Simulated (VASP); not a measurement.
# CoPd3 (Pm-3m) in VASP: single point with r2SCAN

Aim: the single point of CoPd3 with r2SCAN.

All numbers are computed with VASP 6.6.1; they aren't measurements. Logs are shortened: lines on timing, memory, paths and dates and some standing lists are left out, and cuts for length are marked.

## (1) The cell of the first run

Symmetry: Pm-3m, No. 221, cubic system. The conventional cell has a = 3.850 Å, b = 3.850 Å, c = 3.850 Å, α = 90.00°, β = 90.00°, γ = 90.00°. Co (site symmetry m-3m) has 12 Pd at 2.72 Å within 3.6 Å. Within 3.6 Å of Pd (site symmetry 4/mmm) lie 8 Pd at 2.72 Å and 4 Co at 2.72 Å. Within 3.6 Å of Pd (site symmetry 4/mmm) lie 4 Co at 2.72 Å and 8 Pd at 2.72 Å.

## (2) Single point, r2SCAN

POSCAR

```
CoPd3
1.0
    3.8503700000      0.0000000000      0.0000000000
    0.0000000000      3.8503700000      0.0000000000
    0.0000000000      0.0000000000      7.7007500000
Co Pd
2 6
Direct
    0.0000000000      0.0000000000      0.0000000000
    0.0000000000      0.0000000000      0.5000000000
    0.0000000000      0.5000000000      0.2500000000
    0.5000000000      0.0000000000      0.2500000000
    0.5000000000      0.5000000000      0.0000000000
    0.0000000000      0.5000000000      0.7500000000
    0.5000000000      0.0000000000      0.7500000000
    0.5000000000      0.5000000000      0.5000000000
```

INCAR.step1

```
ALGO = Normal
EDIFF = 1E-4
ENCUT = 520
GGA = PE
ISMEAR = -1
LASPH = T
LCHARG = F
LREAL = F
LWAVE = T
NBANDS = 49
NELM = 60
PREC = Accurate
SIGMA = 0.05
```

INCAR.step2

```
ALGO = Normal
EDIFF = 1E-6
ENCUT = 520
ISIF = 2
ISMEAR = -1
ISTART = 1
LASPH = T
LCHARG = F
LMIXTAU = T
LREAL = F
LWAVE = F
METAGGA = R2SCAN
NBANDS = 49
NELM = 60
PREC = Accurate
SIGMA = 0.05
```

KPOINTS

```
k-points
0
Gamma
  6 6 3
```

Potentials or basis: VASP PAW PBE potentials, release 64 (Co, Pd).

Command:

```
> cat potpaw_PBE.64/Co/POTCAR potpaw_PBE.64/Pd/POTCAR > POTCAR
> cp INCAR.step1 INCAR
> mpirun -np 1 vasp_std > vasp.out
> cp INCAR.step2 INCAR
> mpirun -np 1 vasp_std > vasp.out
```

OUTCAR:

```text
EDIFF = 1E-6
   ENCUT = 520
   ISIF = 2
   ISMEAR = -1
   ISTART = 1
   LASPH = T
   LREAL = F
   METAGGA = R2SCAN
   NELM = 60
   PREC = Accurate

 ion  position               nearest neighbor table
   1  0.000  0.000  0.000-   5 2.72   5 2.72   5 2.72   5 2.72   7 2.72   3 2.72   4 2.72   6 2.72
                             4 2.72   3 2.72   7 2.72   6 2.72
   2  0.000  0.000  0.500-   8 2.72   8 2.72   8 2.72   8 2.72   3 2.72   3 2.72   6 2.72   4 2.72
                             4 2.72   7 2.72   6 2.72   7 2.72
   3  0.000  0.500  0.250-   4 2.72   4 2.72   4 2.72   4 2.72   8 2.72   1 2.72   2 2.72   2 2.72
                             1 2.72   5 2.72   8 2.72   5 2.72
   4  0.500  0.000  0.250-   3 2.72   3 2.72   3 2.72   3 2.72   8 2.72   2 2.72   5 2.72   8 2.72
                             1 2.72   2 2.72   1 2.72   5 2.72
   5  0.500  0.500  0.000-   1 2.72   1 2.72   1 2.72   1 2.72   7 2.72   3 2.72   4 2.72   7 2.72
                             4 2.72   3 2.72   6 2.72   6 2.72
   6  0.000  0.500  0.750-   7 2.72   7 2.72   7 2.72   7 2.72   8 2.72   1 2.72   2 2.72   2 2.72
                             5 2.72   5 2.72   8 2.72   1 2.72
   7  0.500  0.000  0.750-   6 2.72   6 2.72   6 2.72   6 2.72   8 2.72   5 2.72   2 2.72   8 2.72
                             1 2.72   2 2.72   5 2.72   1 2.72
   8  0.500  0.500  0.500-   2 2.72   2 2.72   2 2.72   2 2.72   7 2.72   3 2.72   4 2.72   7 2.72
                             4 2.72   3 2.72   6 2.72   6 2.72

  LATTYP: Found a simple tetragonal cell.
 ALAT       =     3.8503700000
 C/A-ratio  =     2.0000025972

  Lattice vectors:

 A1 = (   3.8503700000,   0.0000000000,   0.0000000000)
 A2 = (   0.0000000000,   3.8503700000,   0.0000000000)
 A3 = (   0.0000000000,   0.0000000000,   7.7007500000)

Analysis of symmetry for initial positions (statically):
=====================================================================
 Subroutine PRICEL returns following result:

  LATTYP: Found a simple cubic cell.
 ALAT       =     3.8503700000

  Lattice vectors:

 A1 = (   3.8503700000,   0.0000000000,   0.0000000000)
 A2 = (   0.0000000000,   3.8503700000,   0.0000000000)
 A3 = (   0.0000000000,   0.0000000000,   3.8503750000)

   2 primitive cells build up your supercell.

 Routine SETGRP: Setting up the symmetry group for a
 simple tetragonal supercell.

 Subroutine GETGRP returns: Found 16 space group operations
 (whereof 16 operations were pure point group operations)
 out of a pool of 16 trial point group operations.

The static configuration has the point symmetry D_4h.

Analysis of symmetry for dynamics (positions and initial velocities):
=====================================================================
 Subroutine PRICEL returns following result:

  LATTYP: Found a simple cubic cell.
 ALAT       =     3.8503700000

  Lattice vectors:

 A1 = (   3.8503700000,   0.0000000000,   0.0000000000)
 A2 = (   0.0000000000,   3.8503700000,   0.0000000000)
 A3 = (   0.0000000000,   0.0000000000,   3.8503750000)

   2 primitive cells build up your supercell.

 Routine SETGRP: Setting up the symmetry group for a
 simple tetragonal supercell.

 Subroutine GETGRP returns: Found 16 space group operations
 (whereof 16 operations were pure point group operations)
 out of a pool of 16 trial point group operations.

The dynamic configuration has the point symmetry D_4h.

 Subroutine INISYM returns: Found 16 space group operations
 (whereof 16 operations are pure point group operations),
 and found     2 'primitive' translations

----------------------------------------------------------------------------------------

                                     Primitive cell

  volume of cell :      57.0832

  direct lattice vectors                    reciprocal lattice vectors
     3.850370000  0.000000000  0.000000000     0.259715300  0.000000000  0.000000000
     0.000000000  3.850370000  0.000000000     0.000000000  0.259715300  0.000000000
     0.000000000  0.000000000  3.850375000     0.000000000  0.000000000  0.259714963

  length of vectors
     3.850370000  3.850370000  3.850375000     0.259715300  0.259715300  0.259714963

  position of ions in fractional coordinates (direct lattice)
     0.000000000  0.000000000  0.000000000
     0.000000000  0.500000000  0.500000000
     0.500000000  0.000000000  0.500000000
     0.500000000  0.500000000  0.000000000

  ion indices of the primitive-cell ions
   primitive index   ion index
                 1           1
                 2           3
                 3           4
                 4           5

----------------------------------------------------------------------------------------

 KPOINTS: k-points

Automatic generation of k-mesh.
 Grid dimensions read from file:
 generate k-points for:    6    6    3

 Generating k-lattice:

  Cartesian coordinates                     Fractional coordinates (reciprocal lattice)
     0.043285883  0.000000000  0.000000000     0.166666667  0.000000000  0.000000000
     0.000000000  0.043285883  0.000000000     0.000000000  0.166666667  0.000000000
     0.000000000  0.000000000  0.043285827     0.000000000  0.000000000  0.333333333

  Length of vectors
     0.043285883  0.043285883  0.043285827

  Shift w.r.t. Gamma in fractional coordinates (k-lattice)
     0.000000000  0.000000000  0.000000000

 Subroutine IBZKPT returns following result:
 ===========================================

 Found     20 irreducible k-points:

 Following reciprocal coordinates:
            Coordinates               Weight
  0.000000  0.000000  0.000000      1.000000
  0.166667  0.000000  0.000000      4.000000
  0.333333  0.000000  0.000000      4.000000
  0.500000  0.000000  0.000000      2.000000
  0.166667  0.166667  0.000000      4.000000
  0.333333  0.166667  0.000000      8.000000
[... 12 lines left out ...]
  0.500000  0.333333  0.333333      8.000000
  0.500000  0.500000  0.333333      2.000000
   k-points           NKPTS =     20   k-points in BZ     NKDIM =     20   number of bands    NBANDS=     49
   number of dos      NEDOS =    301   number of ions     NIONS =      8
   total plane-waves  NPLWV =  54000
   dimension x,y,z NGX =    30 NGY =   30 NGZ =   60
   dimension x,y,z NGXF=    60 NGYF=   60 NGZF=  120
   ions per type =               2   6
   NGX,Y,Z   is equivalent  to a cutoff of  12.95, 12.95, 12.95 a.u.
   NGXF,Y,Z  is equivalent  to a cutoff of  25.91, 25.91, 25.91 a.u.
 SYSTEM =  unknown system
   PREC   = accura    normal or accurate (medium, high low for compatibility)
   ISTART =      1    job   : 0-new  1-cont  2-samecut
   ICHARG =      0    charge: 1-file 2-atom 10-const
   ISPIN  =      1    spin polarized calculation?
   LNONCOLLINEAR =      F non collinear calculations
   LSORBIT =      F    spin-orbit coupling
   LASPH  =      T    aspherical Exc in radial PAW
   ENCUT  =  520.0 eV  38.22 Ry    6.18 a.u.   7.16  7.16 14.32*2*pi/ulx,y,z
   NELM   =     60;   NELMIN=  2; NELMDL=  0     # of ELM steps
   EDIFF  = 0.1E-05   stopping-criterion for ELM
   LREAL  =      F    real-space projection
   EDIFFG = 0.1E-04   stopping-criterion for IOM
   NSW    =      0    number of steps for IOM
   IBRION =     -1    ionic relax: 0-MD 1-quasi-New 2-CG
   NFREE  =      0    steps in history (QN), initial steepest desc. (CG)
   ISIF   =      2    stress and relaxation
   ISYM   =      2    0-nonsym 1-usesym 2-fastsym
   POTIM  = 0.5000    time-step for ionic-motion
   TEBEG  =    0.0;   TEEND  =   0.0 temperature during run
   PSTRESS=    0.0 pullay stress
   NELECT =      78.0000    total number of electrons
   NUPDOWN=      -1.0000    fix difference up-down
   EMIN   =  10.00;   EMAX   =-10.00  energy-range for DOS
   EFERMI =   0.00;   METHOD = LEGACY
   ISMEAR =    -1;   SIGMA  =   0.05  broadening in eV -4-tet -1-fermi 0-gaus
   EFERMI_NEDOS =   21; number of points for ismear=-14 and -15
   IALGO  =     38    algorithm
   IMIX   =      4    mixing-type and parameters
     AMIX     =   0.40;   BMIX     =  1.00
     AMIX_MAG =   1.60;   BMIX_MAG =  1.00
  volume/ion in A,a.u.               =      14.27        96.30
  Fermi-wavevector in a.u.,A,eV,Ry     =   1.441873  2.724745 28.286487  2.078998
  Thomas-Fermi vector in A             =   2.560457
   LORBIT       =      0    0 simple, 1 ext, 2 COOP (PROOUT), +10 PAW based schemes
   METAGGA = R2SCAN    functional components
   LHFCALC =     F    Hartree Fock is set to
   AEXX    =    0.0000 exact exchange contribution
   IVDW    =     0    specifies the selected vdW correction
   LEPSILON=     F    determine dielectric tensor
   LRPA    =     F    only Hartree local field effects (RPA)
 non-spin polarized calculation
  energy-cutoff  :      520.00
  volume of cell :      114.17
 maximum number of plane-waves:      3101
 NGX is ok and might be reduce to    30
   NGX = 15   NGY = 15   NGZ = 29

 number of electron      78.0000034 magnetization

 Free energy of the ion-electron system (eV)
  ---------------------------------------------------
  ext. energy  EPLUGINS =         0.00000000
  ---------------------------------------------------
  free energy    TOTEN  =      -161.97041619 eV

  energy without entropy =     -161.80077353  energy(sigma->0) =     -161.88559486

 E-fermi :   9.2791     XC(G=0): -13.9990

 val. band max:        9.2745008953   @ k =   0.3333   0.1667   0.3333
 cond. band min:       9.2874945384   @ k =   0.0000   0.0000   0.0000
 fundamental gap:      0.0129936431
 Fermi energy:         9.2790592224

 k-point     1 :       0.0000    0.0000    0.0000
  band No.  band energies     occupation
      1       1.7623      2.00000
      2       3.3826      2.00000
      3       3.9686      2.00000
      4       4.2227      2.00000
      5       4.2227      2.00000
      6       4.2227      2.00000
[... 41 lines left out ...]
     48      18.0753      0.00000
     49      18.1645      0.00000
[... 986 lines left out ...]
     48      11.4853      0.00000
     49      16.8568      0.00000

------------------------ aborting loop because EDIFF is reached ----------------------------------------

  FORCE on cell =-STRESS in cart. coord.  units (eV):
  Direction    XX          YY          ZZ          XY          YZ          ZX
  --------------------------------------------------------------------------------------
  -------------------------------------------------------------------------------------
  Total       -4.1263470     -4.1263470     -4.1265915      0.0000000      0.0000000     -0.0000000
  in kB      -57.9079739    -57.9079739    -57.9114059      0.0000000      0.0000000     -0.0000000
  external PRESSURE =     -57.9091179 kB  Pullay stress =       0.0000000 kB

 VOLUME and BASIS-vectors are now :
 -----------------------------------------------------------------------------
  energy-cutoff  :      520.00
  volume of cell :      114.17
      direct lattice vectors                 reciprocal lattice vectors
     3.850370000  0.000000000  0.000000000     0.259715300  0.000000000  0.000000000
     0.000000000  3.850370000  0.000000000     0.000000000  0.259715300  0.000000000
     0.000000000  0.000000000  7.700750000     0.000000000  0.000000000  0.129857481

 POSITION                                       TOTAL-FORCE (eV/Angst)
 -----------------------------------------------------------------------------------
      0.00000      0.00000      0.00000        -0.000000      0.000000      0.000000
      0.00000      0.00000      3.85038        -0.000000      0.000000      0.000000
      0.00000      1.92518      1.92519        -0.000000      0.000000      0.000000
      1.92518      0.00000      1.92519        -0.000000      0.000000      0.000000
      1.92518      1.92518      0.00000         0.000000     -0.000000      0.000000
      0.00000      1.92518      5.77556        -0.000000      0.000000     -0.000000
      1.92518      0.00000      5.77556        -0.000000      0.000000     -0.000000
      1.92518      1.92518      3.85038         0.000000     -0.000000      0.000000
 -----------------------------------------------------------------------------------
    total drift:                                0.000000      0.000000      0.000000

  FREE ENERGIE OF THE ION-ELECTRON SYSTEM (eV)
  ---------------------------------------------------
  free  energy   TOTEN  =      -161.9704161900 eV

  energy  without entropy=     -161.8007735346  energy(sigma->0) =     -161.88559486
```

It took 11 min on 1 thread of AMD EPYC 7R43 (Zen 3), shared host; peak memory 0.24 GiB.

What came out:

| Quantity | Value |
| --- | --- |
| Free energy | -161.9704 eV |
| Pressure | -5.8 GPa |
| Band gap on the k mesh | zero (bands 39 and 40 overlap by 0.63 eV) |

Levels at points of the mesh, in eV from the Fermi level:
```csv
k point,band 35,band 36,band 37,band 38,band 39,band 40,band 41,band 42,band 43,band 44
"(0.00, 0.00, 0.00)",0.01,0.26,0.26,0.26,0.26,0.42,0.42,0.42,0.43,3.26
"(0.50, 0.00, 0.00)",-0.74,-0.74,-0.70,-0.57,-0.57,-0.36,0.26,0.43,1.92,1.98
"(0.50, 0.50, 0.00)",-0.10,0.06,0.06,0.17,0.17,0.17,0.77,0.77,0.77,1.25
```

Caveat: the cell stands under tension; the PAW data sets were made with another functional, which shifts forces and pressure a little; the run has no spin polarisation. Spin polarisation is off, so any magnetic state and its effect on volume and gap are missing.
